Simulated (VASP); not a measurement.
# Sr2Ir (Fm-3m) in VASP: a series of runs

Runs on Sr2Ir. Level: PBEsol. Tasks: single point.

Everything below comes from runs of VASP 6.6.1. Logs are shortened: lines on timing, memory, paths and dates and some standing lists are left out, and cuts for length are marked.

### Step 1. The structure

The structure is cubic, space group Fm-3m (No. 225). Conventional cell: a = 7.224 Å, b = 7.224 Å, c = 7.224 Å, α = 90.00°, β = 90.00°, γ = 90.00°. Around Sr (site symmetry -43m) lie 4 Ir at 3.13 Å. Around Ir (site symmetry m-3m) lie 8 Sr at 3.13 Å.

The cell comes from a database or a generator and needn't be the stable form of this composition.

### Step 2. Single point, PBEsol

The input, INCAR:

```
PREC     = Accurate       # precision mode
ENCUT    = 520            # plane-wave cutoff, eV
EDIFF    = 1E-7           # SCF threshold, eV
ISMEAR   = 1              # smearing method
SIGMA    = 0.1            # smearing width, eV
LREAL    = F              # projectors in reciprocal space
LASPH    = T              # aspherical terms in the spheres
NELM     = 100            # most SCF steps
ALGO     = Normal         # electronic algorithm
ISIF     = 2              # what is computed and relaxed
LWAVE    = F              # write WAVECAR
LCHARG   = F              # write CHGCAR
GGA      = PS             # functional
NBANDS   = 22             # bands
```

The input, KPOINTS:

```
regular mesh
0
Gamma
  6 6 6
```

The input, POSCAR:

```
Sr2Ir
1.0
    0.0000000000      3.6122280000      3.6122280000
    3.6122280000      0.0000000000      3.6122280000
    3.6122280000      3.6122280000      0.0000000000
Sr Ir
2 1
Direct
    0.7500000000      0.7500000000      0.7500000000
    0.2500000000      0.2500000000      0.2500000000
    0.0000000000      0.0000000000      0.0000000000
```

Potentials or basis: VASP PAW PBE potentials, release 64 (Sr_sv, Ir).

Started as:

```console
cat potpaw_PBE.64/Sr_sv/POTCAR potpaw_PBE.64/Ir/POTCAR > POTCAR
mpirun -np 1 vasp_std > vasp.out
```

OUTCAR:

```text
PREC = Accurate
   ENCUT = 520
   EDIFF = 1E-7
   ISMEAR = 1
   LREAL = F
   LASPH = T
   NELM = 100
   ISIF = 2
   GGA = PS

 ion  position               nearest neighbor table
   1  0.750  0.750  0.750-   3 3.13   3 3.13   3 3.13   3 3.13   2 3.61   2 3.61   2 3.61   2 3.61
                             2 3.61   2 3.61
   2  0.250  0.250  0.250-   3 3.13   3 3.13   3 3.13   3 3.13   1 3.61   1 3.61   1 3.61   1 3.61
                             1 3.61   1 3.61
   3  0.000  0.000  0.000-   1 3.13   1 3.13   1 3.13   1 3.13   2 3.13   2 3.13   2 3.13   2 3.13

  LATTYP: Found a face centered cubic cell.
 ALAT       =     7.2244560000

  Lattice vectors:

 A1 = (   0.0000000000,   3.6122280000,   3.6122280000)
 A2 = (   3.6122280000,   0.0000000000,   3.6122280000)
 A3 = (   3.6122280000,   3.6122280000,   0.0000000000)

Analysis of symmetry for initial positions (statically):
=====================================================================
 Subroutine PRICEL returns:
 Original cell was already a primitive cell.

 Routine SETGRP: Setting up the symmetry group for a
 face centered cubic supercell.

 Subroutine GETGRP returns: Found 48 space group operations
 (whereof 48 operations were pure point group operations)
 out of a pool of 48 trial point group operations.

The static configuration has the point symmetry O_h .

Analysis of symmetry for dynamics (positions and initial velocities):
=====================================================================
 Subroutine PRICEL returns:
 Original cell was already a primitive cell.

 Routine SETGRP: Setting up the symmetry group for a
 face centered cubic supercell.

 Subroutine GETGRP returns: Found 48 space group operations
 (whereof 48 operations were pure point group operations)
 out of a pool of 48 trial point group operations.

The dynamic configuration has the point symmetry O_h .

 Subroutine INISYM returns: Found 48 space group operations
 (whereof 48 operations are pure point group operations),
 and found     1 'primitive' translations

----------------------------------------------------------------------------------------

                                     Primitive cell

  volume of cell :      94.2661

  direct lattice vectors                    reciprocal lattice vectors
     0.000000000  3.612228000  3.612228000    -0.138418727  0.138418727  0.138418727
     3.612228000  0.000000000  3.612228000     0.138418727 -0.138418727  0.138418727
     3.612228000  3.612228000  0.000000000     0.138418727  0.138418727 -0.138418727

  length of vectors
     5.108461828  5.108461828  5.108461828     0.239748267  0.239748267  0.239748267

  position of ions in fractional coordinates (direct lattice)
     0.750000000  0.750000000  0.750000000
     0.250000000  0.250000000  0.250000000
     0.000000000  0.000000000  0.000000000

  ion indices of the primitive-cell ions
   primitive index   ion index
                 1           1
                 2           2
                 3           3

----------------------------------------------------------------------------------------

 KPOINTS: regular mesh

Automatic generation of k-mesh.
 Grid dimensions read from file:
 generate k-points for:    6    6    6

 Generating k-lattice:

  Cartesian coordinates                     Fractional coordinates (reciprocal lattice)
    -0.023069788  0.023069788  0.023069788     0.166666667  0.000000000  0.000000000
     0.023069788 -0.023069788  0.023069788     0.000000000  0.166666667  0.000000000
     0.023069788  0.023069788 -0.023069788     0.000000000  0.000000000  0.166666667

  Length of vectors
     0.039958045  0.039958045  0.039958045

  Shift w.r.t. Gamma in fractional coordinates (k-lattice)
     0.000000000  0.000000000  0.000000000

 Subroutine IBZKPT returns following result:
 ===========================================

 Found     16 irreducible k-points:

 Following reciprocal coordinates:
            Coordinates               Weight
  0.000000  0.000000  0.000000      1.000000
  0.166667  0.000000  0.000000      8.000000
  0.333333  0.000000  0.000000      8.000000
  0.500000  0.000000  0.000000      4.000000
  0.166667  0.166667  0.000000      6.000000
  0.333333  0.166667  0.000000     24.000000
[... 8 lines left out ...]
 -0.333333  0.333333  0.166667     24.000000
 -0.333333  0.500000  0.166667     12.000000
   k-points           NKPTS =     16   k-points in BZ     NKDIM =     16   number of bands    NBANDS=     22
   number of dos      NEDOS =    301   number of ions     NIONS =      3
   total plane-waves  NPLWV =  64000
   dimension x,y,z NGX =    40 NGY =   40 NGZ =   40
   dimension x,y,z NGXF=    80 NGYF=   80 NGZF=   80
   ions per type =               2   1
   NGX,Y,Z   is equivalent  to a cutoff of  13.02, 13.02, 13.02 a.u.
   NGXF,Y,Z  is equivalent  to a cutoff of  26.03, 26.03, 26.03 a.u.
 SYSTEM =  unknown system
   PREC   = accura    normal or accurate (medium, high low for compatibility)
   ISTART =      0    job   : 0-new  1-cont  2-samecut
   ICHARG =      2    charge: 1-file 2-atom 10-const
   ISPIN  =      1    spin polarized calculation?
   LNONCOLLINEAR =      F non collinear calculations
   LSORBIT =      F    spin-orbit coupling
   LASPH  =      T    aspherical Exc in radial PAW
   ENCUT  =  520.0 eV  38.22 Ry    6.18 a.u.   9.50  9.50  9.50*2*pi/ulx,y,z
   NELM   =    100;   NELMIN=  2; NELMDL= -5     # of ELM steps
   EDIFF  = 0.1E-06   stopping-criterion for ELM
   LREAL  =      F    real-space projection
   EDIFFG = 0.1E-05   stopping-criterion for IOM
   NSW    =      0    number of steps for IOM
   IBRION =     -1    ionic relax: 0-MD 1-quasi-New 2-CG
   NFREE  =      0    steps in history (QN), initial steepest desc. (CG)
   ISIF   =      2    stress and relaxation
   ISYM   =      2    0-nonsym 1-usesym 2-fastsym
   POTIM  = 0.5000    time-step for ionic-motion
   TEBEG  =    0.0;   TEEND  =   0.0 temperature during run
   PSTRESS=    0.0 pullay stress
   NELECT =      29.0000    total number of electrons
   NUPDOWN=      -1.0000    fix difference up-down
   EMIN   =  10.00;   EMAX   =-10.00  energy-range for DOS
   EFERMI =   0.00;   METHOD = LEGACY
   ISMEAR =     1;   SIGMA  =   0.10  broadening in eV -4-tet -1-fermi 0-gaus
   EFERMI_NEDOS =   21; number of points for ismear=-14 and -15
   IALGO  =     38    algorithm
   IMIX   =      4    mixing-type and parameters
     AMIX     =   0.40;   BMIX     =  1.00
     AMIX_MAG =   1.60;   BMIX_MAG =  1.00
  volume/ion in A,a.u.               =      31.42       212.05
  Fermi-wavevector in a.u.,A,eV,Ry     =   1.105153  2.088436 16.617650  1.221363
  Thomas-Fermi vector in A             =   2.241636
   LORBIT       =      0    0 simple, 1 ext, 2 COOP (PROOUT), +10 PAW based schemes
   GGA     = PS    functional components
   LHFCALC =     F    Hartree Fock is set to
   AEXX    =    0.0000 exact exchange contribution
   IVDW    =     0    specifies the selected vdW correction
   LEPSILON=     F    determine dielectric tensor
   LRPA    =     F    only Hartree local field effects (RPA)
 non-spin polarized calculation
 Methfessel and Paxton  Order N= 1 SIGMA  =   0.10
  energy-cutoff  :      520.00
  volume of cell :       94.27
 maximum number of plane-waves:      2637
 NGX is ok and might be reduce to    40
   NGX = 19   NGY = 19   NGZ = 19

 number of electron      29.0000000 magnetization

 Free energy of the ion-electron system (eV)
  ---------------------------------------------------
  ext. energy  EPLUGINS =         0.00000000
  ---------------------------------------------------
  free energy    TOTEN  =       -13.54277249 eV

  energy without entropy =      -13.53902246  energy(sigma->0) =      -13.54152248

 E-fermi :   2.6599     XC(G=0):  -9.2845

 val. band max:        2.6539056248   @ k =  -0.3333   0.1667   0.0000
 cond. band min:       2.7015635931   @ k =  -0.3333   0.5000   0.1667
 fundamental gap:      0.0476579683
 Fermi energy:         2.6599127696

 k-point     1 :       0.0000    0.0000    0.0000
  band No.  band energies     occupation
      1     -32.2579      2.00000
      2     -32.1317      2.00000
      3     -14.5095      2.00000
      4     -14.5095      2.00000
      5     -14.5095      2.00000
      6     -14.0939      2.00000
[... 14 lines left out ...]
     21       9.7662      0.00000
     22       9.7662      0.00000

 k-point     2 :       0.1667    0.0000    0.0000
  band No.  band energies     occupation
      1     -32.2490      2.00000
      2     -32.1400      2.00000
      3     -14.4858      2.00000
      4     -14.4840      2.00000
      5     -14.4840      2.00000
      6     -14.1393      2.00000
[... 14 lines left out ...]
     21       8.4729      0.00000
     22       9.0405      0.00000

 k-point     3 :       0.3333    0.0000    0.0000
  band No.  band energies     occupation
      1     -32.2252      2.00000
      2     -32.1626      2.00000
      3     -14.4260      2.00000
      4     -14.4130      2.00000
      5     -14.4130      2.00000
      6     -14.2407      2.00000
[... 14 lines left out ...]
     21       7.8095      0.00000
     22       7.8095      0.00000

 k-point     4 :       0.5000    0.0000    0.0000
  band No.  band energies     occupation
      1     -32.1942      2.00000
      2     -32.1930      2.00000
      3     -14.3575      2.00000
      4     -14.3293      2.00000
      5     -14.3183      2.00000
      6     -14.3183      2.00000
[... 14 lines left out ...]
     21       6.8968      0.00000
     22       6.8968      0.00000

 k-point     5 :       0.1667    0.1667    0.0000
  band No.  band energies     occupation
      1     -32.2467      2.00000
      2     -32.1421      2.00000
      3     -14.5236      2.00000
      4     -14.5236      2.00000
      5     -14.3862      2.00000
      6     -14.2480      2.00000
[... 14 lines left out ...]
     21       8.4637      0.00000
     22       8.5921      0.00000

 k-point     6 :       0.3333    0.1667    0.0000
  band No.  band energies     occupation
      1     -32.2299      2.00000
      2     -32.1578      2.00000
      3     -14.5130      2.00000
      4     -14.5080      2.00000
      5     -14.3864      2.00000
      6     -14.2671      2.00000
[... 14 lines left out ...]
     21       7.6284      0.00000
     22       7.7514      0.00000

 k-point     7 :       0.5000    0.1667    0.0000
  band No.  band energies     occupation
      1     -32.2038      2.00000
      2     -32.1831      2.00000
      3     -14.4971      2.00000
      4     -14.4594      2.00000
      5     -14.4396      2.00000
      6     -14.1911      2.00000
[... 124 lines left out ...]
      6     -14.1732      2.00000
[... 14 lines left out ...]
     21       6.7386      0.00000
     22       7.8798      0.00000

 k-point    13 :       0.5000    0.5000    0.0000
  band No.  band energies     occupation
      1     -32.2131      2.00000
      2     -32.1727      2.00000
      3     -14.6781      2.00000
      4     -14.5651      2.00000
      5     -14.5651      2.00000
      6     -14.0524      2.00000
[... 14 lines left out ...]
     21       6.9855      0.00000
     22       6.9855      0.00000

 k-point    14 :       0.5000    0.3333    0.1667
  band No.  band energies     occupation
      1     -32.2140      2.00000
      2     -32.1727      2.00000
      3     -14.5776      2.00000
      4     -14.5150      2.00000
      5     -14.4284      2.00000
      6     -14.2011      2.00000
[... 14 lines left out ...]
     21       7.0581      0.00000
     22       7.6778      0.00000

 k-point    15 :      -0.3333    0.3333    0.1667
  band No.  band energies     occupation
      1     -32.1933      2.00000
      2     -32.1930      2.00000
      3     -14.5947      2.00000
      4     -14.5700      2.00000
      5     -14.3195      2.00000
      6     -14.3153      2.00000
[... 14 lines left out ...]
     21       7.0378      0.00000
     22       7.7910      0.00000

 k-point    16 :      -0.3333    0.5000    0.1667
  band No.  band energies     occupation
      1     -32.2031      2.00000
      2     -32.1829      2.00000
      3     -14.6530      2.00000
      4     -14.5911      2.00000
      5     -14.4424      2.00000
      6     -14.1863      2.00000
[... 14 lines left out ...]
     21       7.2180      0.00000
     22       7.4518      0.00000

------------------------ aborting loop because EDIFF is reached ----------------------------------------

  FORCE on cell =-STRESS in cart. coord.  units (eV):
  Direction    XX          YY          ZZ          XY          YZ          ZX
  --------------------------------------------------------------------------------------
  -------------------------------------------------------------------------------------
  Total       -0.8104463     -0.8104463     -0.8104463     -0.0000000      0.0000000     -0.0000000
  in kB      -13.7746120    -13.7746120    -13.7746120     -0.0000000      0.0000000     -0.0000000
  external PRESSURE =     -13.7746120 kB  Pullay stress =       0.0000000 kB

 VOLUME and BASIS-vectors are now :
 -----------------------------------------------------------------------------
  energy-cutoff  :      520.00
  volume of cell :       94.27
      direct lattice vectors                 reciprocal lattice vectors
     0.000000000  3.612228000  3.612228000    -0.138418727  0.138418727  0.138418727
     3.612228000  0.000000000  3.612228000     0.138418727 -0.138418727  0.138418727
     3.612228000  3.612228000  0.000000000     0.138418727  0.138418727 -0.138418727

 POSITION                                       TOTAL-FORCE (eV/Angst)
 -----------------------------------------------------------------------------------
      5.41834      5.41834      5.41834         0.000000     -0.000000      0.000000
      1.80611      1.80611      1.80611        -0.000000      0.000000     -0.000000
      0.00000      0.00000      0.00000         0.000000      0.000000      0.000000
 -----------------------------------------------------------------------------------
    total drift:                               -0.000000     -0.000000      0.000000

  FREE ENERGIE OF THE ION-ELECTRON SYSTEM (eV)
  ---------------------------------------------------
  free  energy   TOTEN  =       -13.5427724932 eV

  energy  without entropy=      -13.5390224602  energy(sigma->0) =      -13.54152248
```

Wall time 44 s (1 thread of Intel Xeon Platinum 8559C (Emerald Rapids), shared host); peak memory 0.24 GiB.

What came out:

```yaml
Free_energy: -13.5428 eV
Pressure: -1.4 GPa
Band_gap_on_the_k_mesh: none (metal or under the smearing width)
```

Levels at points of the mesh, in eV from the Fermi level:
```csv
k point,band 10,band 11,band 12,band 13,band 14,band 15,band 16,band 17,band 18,band 19
"(0.00, 0.00, 0.00)",-1.57,-1.57,-0.96,-0.96,-0.96,0.71,0.71,0.71,3.26,3.26
"(0.50, 0.00, 0.00)",-1.34,-1.28,-1.28,-1.12,-1.12,-0.69,1.91,1.91,3.63,3.97
"(0.50, 0.50, 0.00)",-1.71,-1.58,-1.13,-1.13,-0.89,-0.81,2.14,2.30,2.88,2.88
```

Caveat: the PAW data sets were made with another functional, which shifts forces and pressure a little.

(Continued in part 2 of 2.)
